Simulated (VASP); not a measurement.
# KNaCl2 (R-3m) in VASP: further runs

KNaCl2 is run at these levels: PBEsol; tasks: single point.

Program: VASP 6.6.1. These are calculated values, not measurements. Logs are shortened: lines on timing, memory, paths and dates and some standing lists are left out, and cuts for length are marked.

### 1 The cell of the first run

The structure is trigonal, space group R-3m (No. 166). Conventional cell: a = 4.081 Å, b = 4.081 Å, c = 21.625 Å, α = 90.00°, β = 90.00°, γ = 120.00°. K (site symmetry -3m) has 6 Cl at 3.08 Å and 6 K at 4.08 Å within 4.1 Å. Within 3.8 Å of Na (site symmetry -3m) lie 6 Cl at 2.86 Å. Within 3.8 Å of Cl (site symmetry 3m) lie 3 Na at 2.86 Å and 3 K at 3.08 Å.

### 2 Single point, PBEsol (25.99 Å³/atom, c/a of the conventional cell at fixed volume 5.2993)

The input, INCAR:

```
PREC = Accurate
ENCUT = 520
EDIFF = 1E-7
ISMEAR = -1
SIGMA = 0.35
LREAL = F
LASPH = T
NELM = 100
ALGO = Normal
ISIF = 2
LWAVE = F
LCHARG = F
GGA = PS
NBANDS = 23
```

The input, KPOINTS:

```
Automatic mesh
0
Gamma
  6 6 6
```

The input, POSCAR:

```
KNaCl2
1.0
    2.0403755157      1.1780113533      7.2083746469
   -2.0403755157      1.1780113533      7.2083746469
    0.0000000000     -2.3560227065      7.2083746469
K Na Cl
1 1 2
Direct
    0.5000000000      0.5000000000      0.5000000000
    0.0000000000      0.0000000000      0.0000000000
    0.7412724837      0.7412724837      0.7412724837
    0.2587275163      0.2587275163      0.2587275163
```

Potentials or basis: VASP PAW PBE potentials, release 64 (K_sv, Na_pv, Cl).

On the command line:

```console
$ cat potpaw_PBE.64/K_sv/POTCAR potpaw_PBE.64/Na_pv/POTCAR potpaw_PBE.64/Cl/POTCAR > POTCAR
$ mpirun -np 1 vasp_std > vasp.out
```

OUTCAR:

```text
PREC = Accurate
   ENCUT = 520
   EDIFF = 1E-7
   ISMEAR = -1
   LREAL = F
   LASPH = T
   NELM = 100
   ISIF = 2
   GGA = PS

 ion  position               nearest neighbor table
   1  0.500  0.500  0.500-   4 3.08   4 3.08   3 3.08   3 3.08   4 3.08   3 3.08
   2  0.000  0.000  0.000-
   3  0.741  0.741  0.741-   1 3.08   1 3.08   1 3.08
   4  0.259  0.259  0.259-   1 3.08   1 3.08   1 3.08

  LATTYP: Found a trigonal (rhomboedric) cell.
 ALAT       =     7.5836342240
 COS(alpha) =     0.8552243755

  Lattice vectors:

 A1 = (   2.0403755157,   1.1780113533,   7.2083746469)
 A2 = (  -2.0403755157,   1.1780113533,   7.2083746469)
 A3 = (   0.0000000000,  -2.3560227065,   7.2083746469)

Analysis of symmetry for initial positions (statically):
=====================================================================
 Subroutine PRICEL returns:
 Original cell was already a primitive cell.

 Routine SETGRP: Setting up the symmetry group for a
 trigonal (rhombohedral) supercell.

 Subroutine GETGRP returns: Found 12 space group operations
 (whereof 12 operations were pure point group operations)
 out of a pool of 12 trial point group operations.

The static configuration has the point symmetry D_3d.

Analysis of symmetry for dynamics (positions and initial velocities):
=====================================================================
 Subroutine PRICEL returns:
 Original cell was already a primitive cell.

 Routine SETGRP: Setting up the symmetry group for a
 trigonal (rhombohedral) supercell.

 Subroutine GETGRP returns: Found 12 space group operations
 (whereof 12 operations were pure point group operations)
 out of a pool of 12 trial point group operations.

The dynamic configuration has the point symmetry D_3d.

 Subroutine INISYM returns: Found 12 space group operations
 (whereof 12 operations are pure point group operations),
 and found     1 'primitive' translations

----------------------------------------------------------------------------------------

                                     Primitive cell

  volume of cell :     103.9557

  direct lattice vectors                    reciprocal lattice vectors
     2.040375516  1.178011353  7.208374647     0.245052931  0.141481376  0.046242510
    -2.040375516  1.178011353  7.208374647    -0.245052931  0.141481376  0.046242510
     0.000000000 -2.356022707  7.208374647     0.000000000 -0.282962751  0.046242510

  length of vectors
     7.583634224  7.583634224  7.583634224     0.286716390  0.286716390  0.286716390

  position of ions in fractional coordinates (direct lattice)
     0.500000000  0.500000000  0.500000000
     0.000000000  0.000000000  0.000000000
     0.741272484  0.741272484  0.741272484
     0.258727516  0.258727516  0.258727516

  ion indices of the primitive-cell ions
   primitive index   ion index
                 1           1
                 2           2
                 3           3
                 4           4

----------------------------------------------------------------------------------------

 KPOINTS: Automatic mesh

Automatic generation of k-mesh.
 Grid dimensions read from file:
 generate k-points for:    6    6    6

 Generating k-lattice:

  Cartesian coordinates                     Fractional coordinates (reciprocal lattice)
     0.040842155  0.023580229  0.007707085     0.166666667  0.000000000  0.000000000
    -0.040842155  0.023580229  0.007707085     0.000000000  0.166666667  0.000000000
     0.000000000 -0.047160459  0.007707085     0.000000000  0.000000000  0.166666667

  Length of vectors
     0.047786065  0.047786065  0.047786065

  Shift w.r.t. Gamma in fractional coordinates (k-lattice)
     0.000000000  0.000000000  0.000000000

 Subroutine IBZKPT returns following result:
 ===========================================

 Found     32 irreducible k-points:

 Following reciprocal coordinates:
            Coordinates               Weight
  0.000000  0.000000  0.000000      1.000000
  0.166667  0.000000  0.000000      6.000000
  0.333333  0.000000  0.000000      6.000000
  0.500000  0.000000  0.000000      3.000000
  0.166667  0.166667  0.000000      6.000000
  0.333333  0.166667  0.000000     12.000000
[... 16 lines left out ...]
  0.500000  0.500000  0.166667      6.000000
 -0.333333  0.500000  0.166667     12.000000
 [... further k-points ...]
   k-points           NKPTS =     32   k-points in BZ     NKDIM =     32   number of bands    NBANDS=     23
   number of dos      NEDOS =    301   number of ions     NIONS =      4
   total plane-waves  NPLWV = 175616
   dimension x,y,z NGX =    56 NGY =   56 NGZ =   56
   dimension x,y,z NGXF=   112 NGYF=  112 NGZF=  112
   ions per type =               1   1   2
   NGX,Y,Z   is equivalent  to a cutoff of  12.28, 12.28, 12.28 a.u.
   NGXF,Y,Z  is equivalent  to a cutoff of  24.55, 24.55, 24.55 a.u.
 SYSTEM =  unknown system
   PREC   = accura    normal or accurate (medium, high low for compatibility)
   ISTART =      0    job   : 0-new  1-cont  2-samecut
   ICHARG =      2    charge: 1-file 2-atom 10-const
   ISPIN  =      1    spin polarized calculation?
   LNONCOLLINEAR =      F non collinear calculations
   LSORBIT =      F    spin-orbit coupling
   LASPH  =      T    aspherical Exc in radial PAW
   ENCUT  =  520.0 eV  38.22 Ry    6.18 a.u.  14.10 14.10 14.10*2*pi/ulx,y,z
   NELM   =    100;   NELMIN=  2; NELMDL= -5     # of ELM steps
   EDIFF  = 0.1E-06   stopping-criterion for ELM
   LREAL  =      F    real-space projection
   EDIFFG = 0.1E-05   stopping-criterion for IOM
   NSW    =      0    number of steps for IOM
   IBRION =     -1    ionic relax: 0-MD 1-quasi-New 2-CG
   NFREE  =      0    steps in history (QN), initial steepest desc. (CG)
   ISIF   =      2    stress and relaxation
   ISYM   =      2    0-nonsym 1-usesym 2-fastsym
   POTIM  = 0.5000    time-step for ionic-motion
   TEBEG  =    0.0;   TEEND  =   0.0 temperature during run
   PSTRESS=    0.0 pullay stress
   NELECT =      30.0000    total number of electrons
   NUPDOWN=      -1.0000    fix difference up-down
   EMIN   =  10.00;   EMAX   =-10.00  energy-range for DOS
   EFERMI =   0.00;   METHOD = LEGACY
   ISMEAR =    -1;   SIGMA  =   0.35  broadening in eV -4-tet -1-fermi 0-gaus
   EFERMI_NEDOS =   21; number of points for ismear=-14 and -15
   IALGO  =     38    algorithm
   IMIX   =      4    mixing-type and parameters
     AMIX     =   0.40;   BMIX     =  1.00
     AMIX_MAG =   1.60;   BMIX_MAG =  1.00
  volume/ion in A,a.u.               =      25.99       175.38
  Fermi-wavevector in a.u.,A,eV,Ry     =   1.081847  2.044394 15.924163  1.170393
  Thomas-Fermi vector in A             =   2.217874
   LORBIT       =      0    0 simple, 1 ext, 2 COOP (PROOUT), +10 PAW based schemes
   GGA     = PS    functional components
   LHFCALC =     F    Hartree Fock is set to
   AEXX    =    0.0000 exact exchange contribution
   IVDW    =     0    specifies the selected vdW correction
   LEPSILON=     F    determine dielectric tensor
   LRPA    =     F    only Hartree local field effects (RPA)
 non-spin polarized calculation
  energy-cutoff  :      520.00
  volume of cell :      103.96
 maximum number of plane-waves:      2823
   NGX = 29   NGY = 29   NGZ = 29

 number of electron      30.0000005 magnetization

 Free energy of the ion-electron system (eV)
  ---------------------------------------------------
  ext. energy  EPLUGINS =         0.00000000
  ---------------------------------------------------
  free energy    TOTEN  =       -13.93823399 eV

  energy without entropy =      -13.93589255  energy(sigma->0) =      -13.93706327

 E-fermi :   1.9481     XC(G=0):  -8.1285

 val. band max:       -1.1831656514   @ k =   0.0000   0.0000   0.0000
 cond. band min:       3.7051477035   @ k =   0.0000   0.0000   0.0000
 fundamental gap:      4.8883133549
 Fermi energy:         1.9481305667

 k-point     1 :       0.0000    0.0000    0.0000
  band No.  band energies     occupation
      1     -28.4015      2.00000
      2     -21.8743      2.00000
      3     -21.8585      2.00000
      4     -21.8585      2.00000
      5     -13.6581      2.00000
      6     -13.6354      2.00000
[... 15 lines left out ...]
     22       8.8120      0.00000
     23       9.1894      0.00000

 k-point     2 :       0.1667    0.0000    0.0000
  band No.  band energies     occupation
      1     -28.3964      2.00000
      2     -21.8731      2.00000
      3     -21.8626      2.00000
      4     -21.8593      2.00000
      5     -13.6247      2.00000
      6     -13.5927      2.00000
[... 15 lines left out ...]
     22       8.9711      0.00000
     23       9.0957      0.00000

 k-point     3 :       0.3333    0.0000    0.0000
  band No.  band energies     occupation
      1     -28.3862      2.00000
      2     -21.8715      2.00000
      3     -21.8698      2.00000
      4     -21.8609      2.00000
      5     -13.5772      2.00000
      6     -13.4826      2.00000
[... 15 lines left out ...]
     22       9.0974      0.00000
     23       9.3466      0.00000

 k-point     4 :       0.5000    0.0000    0.0000
  band No.  band energies     occupation
      1     -28.3811      2.00000
      2     -21.8750      2.00000
      3     -21.8692      2.00000
      4     -21.8617      2.00000
      5     -13.5676      2.00000
      6     -13.4076      2.00000
[... 15 lines left out ...]
     22       9.0331      0.00000
     23       9.5374      0.00000

 k-point     5 :       0.1667    0.1667    0.0000
  band No.  band energies     occupation
      1     -28.3964      2.00000
      2     -21.8731      2.00000
      3     -21.8626      2.00000
      4     -21.8593      2.00000
      5     -13.6570      2.00000
      6     -13.5586      2.00000
[... 434 lines left out ...]
 k-point    22 :      -0.1667    0.3333    0.1667
  band No.  band energies     occupation
      1     -28.3811      2.00000
      2     -21.8727      2.00000
      3     -21.8694      2.00000
      4     -21.8639      2.00000
      5     -13.5577      2.00000
      6     -13.4174      2.00000
[... 15 lines left out ...]
     22       9.4228      0.00000
     23       9.5197      0.00000

 k-point    23 :       0.5000    0.5000    0.1667
  band No.  band energies     occupation
      1     -28.3862      2.00000
      2     -21.8716      2.00000
      3     -21.8698      2.00000
      4     -21.8609      2.00000
      5     -13.6005      2.00000
      6     -13.4581      2.00000
[... 15 lines left out ...]
     22       9.2112      0.00000
     23       9.2715      0.00000

 k-point    24 :      -0.3333    0.5000    0.1667
  band No.  band energies     occupation
      1     -28.3811      2.00000
      2     -21.8727      2.00000
      3     -21.8694      2.00000
      4     -21.8639      2.00000
      5     -13.5420      2.00000
      6     -13.4363      2.00000
[... 15 lines left out ...]
     22       9.2818      0.00000
     23       9.6931      0.00000

 [... further k-points ...]

------------------------ aborting loop because EDIFF is reached ----------------------------------------

  FORCE on cell =-STRESS in cart. coord.  units (eV):
  Direction    XX          YY          ZZ          XY          YZ          ZX
  --------------------------------------------------------------------------------------
  -------------------------------------------------------------------------------------
  Total        0.2524892      0.2524892     -0.6412439      0.0000000     -0.0000000      0.0000000
  in kB        3.8913935      3.8913935     -9.8829284      0.0000000     -0.0000000      0.0000000
  external PRESSURE =      -0.7000471 kB  Pullay stress =       0.0000000 kB

 VOLUME and BASIS-vectors are now :
 -----------------------------------------------------------------------------
  energy-cutoff  :      520.00
  volume of cell :      103.96
      direct lattice vectors                 reciprocal lattice vectors
     2.040375516  1.178011353  7.208374647     0.245052931  0.141481376  0.046242510
    -2.040375516  1.178011353  7.208374647    -0.245052931  0.141481376  0.046242510
     0.000000000 -2.356022707  7.208374647     0.000000000 -0.282962751  0.046242510

 POSITION                                       TOTAL-FORCE (eV/Angst)
 -----------------------------------------------------------------------------------
      0.00000      0.00000     10.81256         0.000000      0.000000     -0.000000
      0.00000      0.00000      0.00000         0.000000     -0.000000      0.000000
      0.00000      0.00000     16.03011         0.000000      0.000000      0.009891
      0.00000      0.00000      5.59501         0.000000     -0.000000     -0.009891
 -----------------------------------------------------------------------------------
    total drift:                               -0.000000      0.000000     -0.000000

  FREE ENERGIE OF THE ION-ELECTRON SYSTEM (eV)
  ---------------------------------------------------
  free  energy   TOTEN  =       -13.9382339942 eV

  energy  without entropy=      -13.9358925460  energy(sigma->0) =      -13.93706327
```

Run time: 3.1 min. Hardware: 1 thread of Intel Xeon Platinum 8488C (Sapphire Rapids), shared host; peak memory 0.42 GiB.

Results:

| Property | Result |
| --- | --- |
| Free energy | -13.9382 eV |
| Pressure | -0.1 GPa |
| Largest force | 0.010 eV/Å |
| Band gap on the k mesh | 4.89 eV |

Forces on the atoms (eV/Å):
```
K    0.000  0.000  0.000
Na   0.000  0.000  0.000
Cl   0.000  0.000  0.010
Cl   0.000  0.000 -0.010
```

Stress tensor (GPa, compression positive):
```
 0.39  0.00  0.00
 0.00  0.39  0.00
 0.00  0.00 -0.99
```

Caveat: the cell differs from its parent crystal (c/a of the conventional cell at fixed volume 5.2993); so wide a smearing shifts energies and pressures; the PAW data sets were made with another functional, which shifts forces and pressure a little. A k mesh can miss the band edges.

### 3 Single point, PBEsol

The input, INCAR:

```
SYSTEM = KNaCl2
PREC = Accurate
ENCUT = 520
EDIFF = 1E-6
ISMEAR = -1
SIGMA = 0.35
LREAL = .False.
LASPH = .True.
NELM = 80
ALGO = Normal
ISIF = 2
LWAVE = .False.
LCHARG = .False.
GGA = PS
NBANDS = 23
```

The input, KPOINTS:

```
regular mesh
0
Gamma
  6 6 6
  0 0 0
```

The input, POSCAR:

```
KNaCl2
1.0
    2.1865949954      1.2624312092      6.2765480479
   -2.1865949954      1.2624312092      6.2765480479
    0.0000000000     -2.5248624184      6.2765480479
K Na Cl
1 1 2
Direct
    0.5000000000      0.5000000000      0.5000000000
    0.0000000000      0.0000000000      0.0000000000
    0.7533412978      0.7533412978      0.7533412978
    0.2466587022      0.2466587022      0.2466587022
```

Potentials or basis: VASP PAW PBE potentials, release 64 (K_sv, Na_pv, Cl).

On the command line:

```console
$ cat potpaw_PBE.64/K_sv/POTCAR potpaw_PBE.64/Na_pv/POTCAR potpaw_PBE.64/Cl/POTCAR > POTCAR
$ mpirun -np 1 vasp_std > vasp.out
```

Wall time 2 min (1 thread of Intel Xeon Platinum 8488C (Sapphire Rapids), shared host); peak memory 0.37 GiB.

Results (log left out):

```yaml
Free_energy: -13.7195 eV
Pressure: 0.8 GPa
Largest_force: 0.733 eV/Å
Band_gap_on_the_k_mesh: 4.68 eV
```

Forces in eV/Å, atoms in the order of the input:
```
K    0.000  0.000  0.000
Na   0.000  0.000  0.000
Cl   0.000  0.000 -0.733
Cl   0.000  0.000  0.733
```

Stress tensor (GPa, compression positive):
```
0.45 0.00 0.00
0.00 0.45 0.00
0.00 0.00 1.51
```

Levels at points of the mesh, in eV from the valence-band top:
```
           k point  band 11  band 12  band 13  band 14  band 15  band 16  band 17  band 18  band 19  band 20
(0.00, 0.00, 0.00)    -0.78    -0.78    -0.24    -0.24     0.00     4.68     7.04     8.51     8.51     9.50
(0.50, 0.00, 0.00)    -1.12    -0.83    -0.76    -0.57    -0.49     7.08     7.41     8.25     8.79    10.00
(0.50, 0.50, 0.00)    -1.24    -0.68    -0.56    -0.37    -0.32     6.67     7.11     7.31     9.60     9.90
(0.50, 0.50, 0.50)    -0.92    -0.66    -0.66    -0.37    -0.37     5.99     6.40     8.68     8.68     8.81
```

Caveat: the cell differs from its parent crystal (atoms shifted along a free coordinate, c/a of the conventional cell at fixed volume 4.3057); so wide a smearing shifts energies and pressures; the PAW data sets were made with another functional, which shifts forces and pressure a little. A k mesh can miss the band edges.

(Part 1 of 2 ends here.)
